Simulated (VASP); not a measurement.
**RbCo2Se2: input slips in a magnetic run and what they do**

Some runs on the magnet RbCo2Se2 get a fault in the input on purpose. Which of them show, and how? The starting structure is a cell with measured lattice constants from the literature and the atomic positions of a computed structure of the Materials Project. The reference starts from ferromagnetic moments.

Calculated with VASP 6.6.1; Kohn-Sham DFT with plane waves and PAW; PBEsol.

### 1. Set-up

It takes space group I4/mmm (No. 139, tetragonal). Conventional cell: a = 3.870 Å, b = 3.870 Å, c = 13.876 Å, α = 90.00°, β = 90.00°, γ = 90.00°. Nearest to Rb lie 8 Se at 3.49 Å and 4 Rb at 3.87 Å. Nearest to Se lie 4 Co at 2.33 Å and 4 Rb at 3.49 Å. Co has 4 Se at 2.33 Å nearest. Farther neighbours and most contacts between anions are not listed.

### 2. Reference run

File INCAR:

```
SYSTEM = RbCo2Se2
PREC = Accurate
ENCUT = 400
EDIFF = 1E-07
NELM = 200
ISMEAR = 1
SIGMA = 0.15
LREAL = .FALSE.
ALGO = Normal
GGA = PS
NBANDS = 31
ISPIN = 2
MAGMOM = 0 0 0 2.4 2.4
LMAXMIX = 4
LORBIT = 11
LWAVE = .FALSE.
LCHARG = .FALSE.
KPAR = 8
LASPH = .TRUE.
```

File POSCAR:

```
RbCo2Se2
1.0
   -1.9350000000      1.9350000000      6.9380000000
    1.9350000000     -1.9350000000      6.9380000000
    1.9350000000      1.9350000000     -6.9380000000
Rb Se Co
1 2 2
Direct
    0.0000000000      0.0000000000      0.0000000000
    0.6559150000      0.6559150000      0.0000000000
    0.3440850000      0.3440850000      0.0000000000
    0.2500000000      0.7500000000      0.5000000000
    0.7500000000      0.2500000000      0.5000000000
```

File KPOINTS:

```
Automatic mesh
0
Gamma
10 10 10
0 0 0
```

The projector-augmented-wave data sets are Rb_sv, Se and Co (PBE family, release 64).

Launch:

```
$ mpirun -np 8 vasp_std
```

Output:

```text
[banner, memory and clock lines left out]
running    8 mpi-ranks, on    1 nodes
 distrk:  each k-point on    1 cores,    8 groups
 distr:  one band on    1 cores,    1 groups

 POSCAR found type information on POSCAR RbSeCo
 POSCAR found :  3 types and       5 ions
|                                                                             |
|           W    W    AA    RRRRR   N    N  II  N    N   GGGG   !!!           |
|           W    W   A  A   R    R  NN   N  II  NN   N  G    G  !!!           |
|           W    W  A    A  R    R  N N  N  II  N N  N  G       !!!           |
|           W WW W  AAAAAA  RRRRR   N  N N  II  N  N N  G  GGG   !            |
|           WW  WW  A    A  R   R   N   NN  II  N   NN  G    G                |
|           W    W  A    A  R    R  N    N  II  N    N   GGGG   !!!           |
|                                                                             |
|     For optimal performance we recommend to set                             |
|       NCORE = 2 up to number-of-cores-per-socket                            |
|     NCORE specifies how many cores store one orbital (NPAR=cpu/NCORE).      |
|     This setting can greatly improve the performance of VASP for DFT.       |
|     The default, NCORE=1 might be grossly inefficient on modern             |
|     multi-core architectures or massively parallel machines. Do your        |
|     Unfortunately you need to use the default for GW and RPA                |
|     calculations (for HF NCORE is supported but not extensively tested      |
|     yet).                                                                   |
|                                                                             |

|                                                                             |
|               ----> ADVICE to this user running VASP <----                  |
|                                                                             |
|     You enforced a specific xc type in the INCAR file but a different       |
|     [... a line on the potential file left out ...]
|     I HOPE YOU KNOW WHAT YOU ARE DOING!                                     |
|                                                                             |

 LDA part: xc-table for (Slater+PW92), standard interpolation
 POSCAR, INCAR and KPOINTS ok, starting setup
 FFT: planning ... GRIDC
 FFT: planning ... GRID_SOFT
 FFT: planning ... GRID
 WAVECAR not read
 entering main loop
       N       E                     dE             d eps       ncg     rms          rms(c)
DAV:   1     0.257875220106E+03    0.25788E+03   -0.14012E+04 12648   0.102E+03
DAV:   2    -0.588095313668E+01   -0.26376E+03   -0.24838E+03 13334   0.260E+02
DAV:   3    -0.278940688597E+02   -0.22013E+02   -0.21543E+02 15778   0.876E+01
DAV:   4    -0.285867938285E+02   -0.69272E+00   -0.69004E+00 19956   0.155E+01
DAV:   5    -0.286030383750E+02   -0.16245E-01   -0.16240E-01 17172   0.181E+00    0.164E+01
DAV:   6    -0.312981499058E+02   -0.26951E+01   -0.29722E+01 15475   0.714E+01    0.238E+01
DAV:   7    -0.265238491687E+02    0.47743E+01   -0.14512E+01 15839   0.570E+01    0.495E+00
DAV:   8    -0.266710469689E+02   -0.14720E+00   -0.14198E+00 17395   0.660E+00    0.275E+00
DAV:   9    -0.266628048827E+02    0.82421E-02   -0.12060E-01 18786   0.317E+00    0.728E-01
DAV:  10    -0.266652452036E+02   -0.24403E-02   -0.14998E-02 18029   0.709E-01    0.357E-01
DAV:  11    -0.266652221511E+02    0.23052E-04   -0.23621E-03 18287   0.351E-01    0.211E-01
DAV:  12    -0.266651513277E+02    0.70823E-04   -0.32580E-04 17646   0.115E-01    0.831E-02
DAV:  13    -0.266651927965E+02   -0.41469E-04   -0.73005E-05 17342   0.822E-02    0.406E-02
DAV:  14    -0.266652127249E+02   -0.19928E-04   -0.18945E-05 15719   0.268E-02    0.164E-02
DAV:  15    -0.266652136559E+02   -0.93091E-06   -0.47896E-06 16959   0.157E-02    0.610E-03
DAV:  16    -0.266652139119E+02   -0.25607E-06   -0.59669E-07 15998   0.465E-03    0.227E-03
DAV:  17    -0.266652139253E+02   -0.13382E-07   -0.83272E-08 11776   0.215E-03
   1 F= -.26665214E+02 E0= -.26665438E+02  d E =0.671930E-03  mag=     1.9874
```

Elapsed: 2.4 min, on 8 MPI ranks of Intel Xeon Platinum 8488C (Sapphire Rapids), shared host; peak memory 5.5 GiB.

Lines that name or quote the potential files are left out of all logs, and their timing lines are given in words.

From OUTCAR (step 2):

```text
ion  position               nearest neighbor table
   1  0.000  0.000  0.000-   2 3.49   2 3.49   3 3.49   2 3.49   3 3.49   3 3.49   2 3.49   3 3.49
                             4 3.97   4 3.97   5 3.97   5 3.97   5 3.97   4 3.97   4 3.97   5 3.97
   2  0.656  0.656  0.000-   4 2.33   5 2.33   4 2.33   5 2.33   1 3.49   1 3.49   1 3.49   1 3.49

  LATTYP: Found a body centered tetragonal cell.
 ALAT       =     3.8700000000
 C/A-ratio  =     3.5855297158

 Subroutine GETGRP returns: Found 16 space group operations
 (whereof 16 operations were pure point group operations)

The static configuration has the point symmetry D_4h.

 Found    102 irreducible k-points:

   k-points           NKPTS =    102   k-points in BZ     NKDIM =    102   number of bands    NBANDS=     31

   dimension x,y,z NGX =    50 NGY =   50 NGZ =   50
   dimension x,y,z NGXF=   100 NGYF=  100 NGZF=  100

   ENCUT  =  400.0 eV  29.40 Ry    5.42 a.u.  12.16 12.16 12.16*2*pi/ulx,y,z

   NELECT =      39.0000    total number of electrons

 k-points in reciprocal lattice and weights: Automatic mesh
   0.00000000  0.00000000  0.00000000       0.001
   0.10000000 -0.00000000  0.00000000       0.008
   0.20000000 -0.00000000  0.00000000       0.008
   0.30000000  0.00000000 -0.00000000       0.008
   0.40000000 -0.00000000  0.00000000       0.008
   0.50000000  0.00000000 -0.00000000       0.004
   0.10000000  0.10000000  0.00000000       0.008
   0.20000000  0.10000000  0.00000000       0.016
   0.30000000  0.10000000  0.00000000       0.016
[...]
-0.40000000 -0.40000000  0.40000000       0.002
   0.50000000  0.50000000  0.50000000       0.001

 average (electrostatic) potential at core
       1 -34.8350       2 -54.0719       3 -54.0719       4 -83.1861       5 -83.1861

 E-fermi :   4.9973

 spin component 1
 k-point     1 :       0.0000    0.0000    0.0000
  band No.  band energies     occupation
    ...
     15       3.3775      1.00000
     16       3.8412      1.00000
     17       4.0563      1.00000
     18       4.0563      1.00000
     19       4.2502      1.00000
     20       5.4609     -0.00006
     21       6.0505     -0.00000
     22       6.0505     -0.00000
     23       6.3179     -0.00000
     24       7.6298     -0.00000
    ...

 k-point     2 :       0.1000   -0.0000    0.0000
  band No.  band energies     occupation
    ...
     15       3.3837      1.00000
     16       3.7885      1.00000
     17       3.8912      1.00000
     18       3.9181      1.00000
     19       4.3823      1.00000
     20       5.3806     -0.00090
     21       5.5901     -0.00000
     22       6.0135     -0.00000
     23       6.8560     -0.00000
     24       7.9605     -0.00000
    ...

 k-point     3 :       0.2000   -0.0000    0.0000
  band No.  band energies     occupation
    ...
     15       3.3947      1.00000
     16       3.6369      1.00000
     17       3.6466      1.00000
     18       3.6858      1.00000
     19       4.5996      1.00057
     20       5.0301      0.31982
     21       5.3918     -0.00064
     22       5.9125     -0.00000
     23       7.5305     -0.00000
     24       8.3837      0.00000
    ...

 k-point     4 :       0.3000    0.0000   -0.0000
  band No.  band energies     occupation
    ...
     16       3.4067      1.00000
     17       3.4221      1.00000
     18       3.4826      1.00000
     19       4.8465      1.02571
     20       4.8554      1.01864
     21       5.2469     -0.02015
     22       5.7687     -0.00000
     23       8.2233      0.00000
     24       8.3232      0.00000
     25       8.7111      0.00000
    ...

 k-point     5 :       0.4000   -0.0000    0.0000
  band No.  band energies     occupation
    ...
     15       3.0896      1.00000
     16       3.1795      1.00000
     17       3.2991      1.00000
     18       3.3503      1.00000
     19       4.8664      1.00634
     20       5.1143      0.01521
     21       5.1236     -0.00004
     22       5.5993     -0.00000
     23       7.9052     -0.00000
     24       8.6670      0.00000
    ...

 k-point     6 :       0.5000    0.0000   -0.0000
  band No.  band energies     occupation
    ...
     15       3.0160      1.00000
     16       3.0164      1.00000
     17       3.2667      1.00000
     18       3.2891      1.00000
     19       4.9639      0.68345
     20       5.0027      0.46989
     21       5.3166     -0.00516
     22       5.4487     -0.00009
     23       7.7037     -0.00000
     24       8.7470      0.00000
    ...

  Total       -1.6961440     -1.6961440     -1.5698763      0.0000000      0.0000000     -0.0000000
  in kB      -26.1527329    -26.1527329    -24.2058200      0.0000000      0.0000000     -0.0000000
  external PRESSURE =     -25.5037619 kB  Pullay stress =       0.0000000 kB

  energy-cutoff  :      400.00
  volume of cell :      103.91
      direct lattice vectors                 reciprocal lattice vectors
    -1.935000000  1.935000000  6.938000000     0.000000000  0.258397933  0.072066878
     1.935000000 -1.935000000  6.938000000     0.258397933  0.000000000  0.072066878
     1.935000000  1.935000000 -6.938000000     0.258397933  0.258397933  0.000000000

 POSITION                                       TOTAL-FORCE (eV/Angst)
 -----------------------------------------------------------------------------------
      0.00000      0.00000      0.00000         0.000000      0.000000      0.000000
      0.00000      0.00000      9.10148        -0.000000     -0.000000      0.192078
      0.00000      0.00000      4.77452         0.000000      0.000000     -0.192078
      1.93500      0.00000      3.46900         0.000000      0.000000     -0.000000
      0.00000      1.93500      3.46900         0.000000      0.000000      0.000000
 -----------------------------------------------------------------------------------
    total drift:                               -0.000000      0.000000      0.000000

  FREE ENERGIE OF THE ION-ELECTRON SYSTEM (eV)
  ---------------------------------------------------
  free  energy   TOTEN  =       -26.6652139253 eV

  energy  without entropy=      -26.6658858549  energy(sigma->0) =      -26.66543790

 total charge
# of ion       s       p       d       tot
------------------------------------------
    1        1.941   5.343   0.041   7.324
    2        1.439   2.362   0.095   3.896
    3        1.439   2.362   0.095   3.896
    4        0.386   0.464   7.447   8.297
    5        0.386   0.464   7.447   8.297
--------------------------------------------------
tot          5.590  10.995  15.124  31.709

 magnetization (x)
# of ion       s       p       d       tot
------------------------------------------
    1        0.003   0.002   0.004   0.009
    2        0.003   0.041  -0.000   0.044
    3        0.003   0.041  -0.000   0.044
    4        0.007   0.011   0.858   0.877
    5        0.007   0.011   0.858   0.877
--------------------------------------------------
tot          0.024   0.108   1.720   1.852

[... 6 further parts left out ...]
```

The PAW data sets were made with PBE, which is usual practice but a small mismatch for other functionals. At this level the cell is under a tension of 2.6 GPa, so at these settings it is away from equilibrium.

Reference: the moments inside the Co spheres have a mean size of 0.88 μB, and the cell carries 1.99 μB, with no gap.

### 3. Run with spin polarisation switched off

A slip made on purpose: spin polarisation switched off. Against step 2 the input has no ISPIN and no MAGMOM (also changed: NELM, NBANDS and LMAXMIX).

File INCAR:

```
SYSTEM = RbCo2Se2
PREC = Accurate
ENCUT = 400
EDIFF = 1E-07
NELM = 60
ISMEAR = 1
SIGMA = 0.15
LREAL = .FALSE.
ALGO = Normal
GGA = PS
NBANDS = 25
LORBIT = 11
LWAVE = .FALSE.
LCHARG = .FALSE.
KPAR = 8
LASPH = .TRUE.
```

POSCAR is that of step 2.

KPOINTS is that of step 2.

Launch:

```
$ mpirun -np 8 vasp_std
```

Output:

```text
[banner, memory and clock lines left out]
running    8 mpi-ranks, on    1 nodes
[...]
[... a notice as in an earlier step ...]

 [... a notice as in an earlier step ...]

 LDA part: xc-table for (Slater+PW92), standard interpolation
 POSCAR, INCAR and KPOINTS ok, starting setup
[...]
entering main loop
       N       E                     dE             d eps       ncg     rms          rms(c)
DAV:   1     0.268231029110E+03    0.26823E+03   -0.14511E+04  5100   0.126E+03
DAV:   2    -0.146647503241E+01   -0.26970E+03   -0.26174E+03  5183   0.309E+02
DAV:   3    -0.277147364755E+02   -0.26248E+02   -0.25726E+02  6601   0.109E+02
DAV:   4    -0.286635449542E+02   -0.94881E+00   -0.94138E+00  7979   0.212E+01
[...]
DAV:  13    -0.265312574997E+02    0.75978E-05   -0.54667E-05  6695   0.405E-02    0.129E-02
DAV:  14    -0.265312580375E+02   -0.53782E-06   -0.38370E-06  6164   0.154E-02    0.377E-03
DAV:  15    -0.265312580612E+02   -0.23702E-07   -0.26551E-07  6073   0.425E-03
   1 F= -.26531258E+02 E0= -.26526139E+02  d E =-.153558E-01
```

The job ended after 85 s (8 MPI ranks; peak memory 3.8 GiB; 9.9 min of CPU time).

From OUTCAR (step 3):

```text
  Total       -2.5909333     -2.5909333     -1.6950994      0.0000000     -0.0000000      0.0000000
  in kB      -39.9494309    -39.9494309    -26.1366256      0.0000000     -0.0000000      0.0000000
  external PRESSURE =     -35.3451625 kB  Pullay stress =       0.0000000 kB

 POSITION                                       TOTAL-FORCE (eV/Angst)
 -----------------------------------------------------------------------------------
      0.00000      0.00000      0.00000        -0.000000     -0.000000     -0.000000
      0.00000      0.00000      9.10148        -0.000000     -0.000000      0.184345
      0.00000      0.00000      4.77452         0.000000      0.000000     -0.184345
      1.93500      0.00000      3.46900        -0.000000     -0.000000     -0.000000
      0.00000      1.93500      3.46900        -0.000000     -0.000000     -0.000000
 -----------------------------------------------------------------------------------
    total drift:                               -0.000000      0.000000      0.000000

  FREE ENERGIE OF THE ION-ELECTRON SYSTEM (eV)
  ---------------------------------------------------
  free  energy   TOTEN  =       -26.5312580612 eV

  energy  without entropy=      -26.5159023053  energy(sigma->0) =      -26.52613948

[... 1 part as in an earlier step ...]

[... 2 further parts left out ...]
[key lines of the parts left out:]
E-fermi :   5.0811
```

Without spin polarisation there are no moments by construction; the energy lies +27.9 meV an atom from the reference.

### 4. Run with a list of starting moments that is one short

A slip made on purpose: a list of starting moments that is one short. Against step 2 the input has MAGMOM = 1 1 1 1 (also changed: NELM).

Changes to INCAR since step 3:

```diff
@@ -10,3 +10,6 @@
 GGA = PS
-NBANDS = 25
+NBANDS = 31
+ISPIN = 2
+MAGMOM = 1 1 1 1
+LMAXMIX = 4
 LORBIT = 11
```

POSCAR is that of step 3.

KPOINTS is that of step 3.

Launch:

```
$ mpirun -np 8 vasp_std
```

Output:

```text
running    8 mpi-ranks, on    1 nodes
[...]
-----------------------------------------------------------------------------
|                                                                             |
|     EEEEEEE  RRRRRR   RRRRRR   OOOOOOO  RRRRRR      ###     ###     ###     |
|     E        R     R  R     R  O     O  R     R     ###     ###     ###     |
|     E        R     R  R     R  O     O  R     R     ###     ###     ###     |
|     EEEEE    RRRRRR   RRRRRR   O     O  RRRRRR       #       #       #      |
|     E        R   R    R   R    O     O  R   R                               |
|     E        R    R   R    R   O     O  R    R      ###     ###     ###     |
|     EEEEEEE  R     R  R     R  OOOOOOO  R     R     ###     ###     ###     |
|                                                                             |
|     ERROR: You have set 4 value(s) for MAGMOM; however for                  |
|     spin-polarized calculations (ISPIN=2), MAGMOM has to be a list of       |
|     NIONS values. NIONS=5 in your calculation.                              |
|                                                                             |
|       ---->  I REFUSE TO CONTINUE WITH THIS SICK JOB ... BYE!!! <----       |
|                                                                             |
 -----------------------------------------------------------------------------

1
1
1
1
1
1
1
1
```

Run time: 5.6 s. Hardware: 8 MPI ranks.

VASP stopped with this message: “ERROR: You have set 4 value(s) for MAGMOM; however for spin-polarized calculations (ISPIN=2), MAGMOM has to be a list of NIONS values. NIONS=5 in your calculation”.

(Part 1 of 2 ends here.)

[Lines on the potential files, build, host, timing and source positions are cut from VASP's logs without a mark.]

[Logs are printed without paths, hosts, clocks, repeated set-up lines and the standing remarks that a program may print on its own settings, such as how far it seeks lower states.]

[Hosts, paths, dates, database ids (printed as entryN), source tags and the programs' standing remarks are cut or masked in the printed files.]
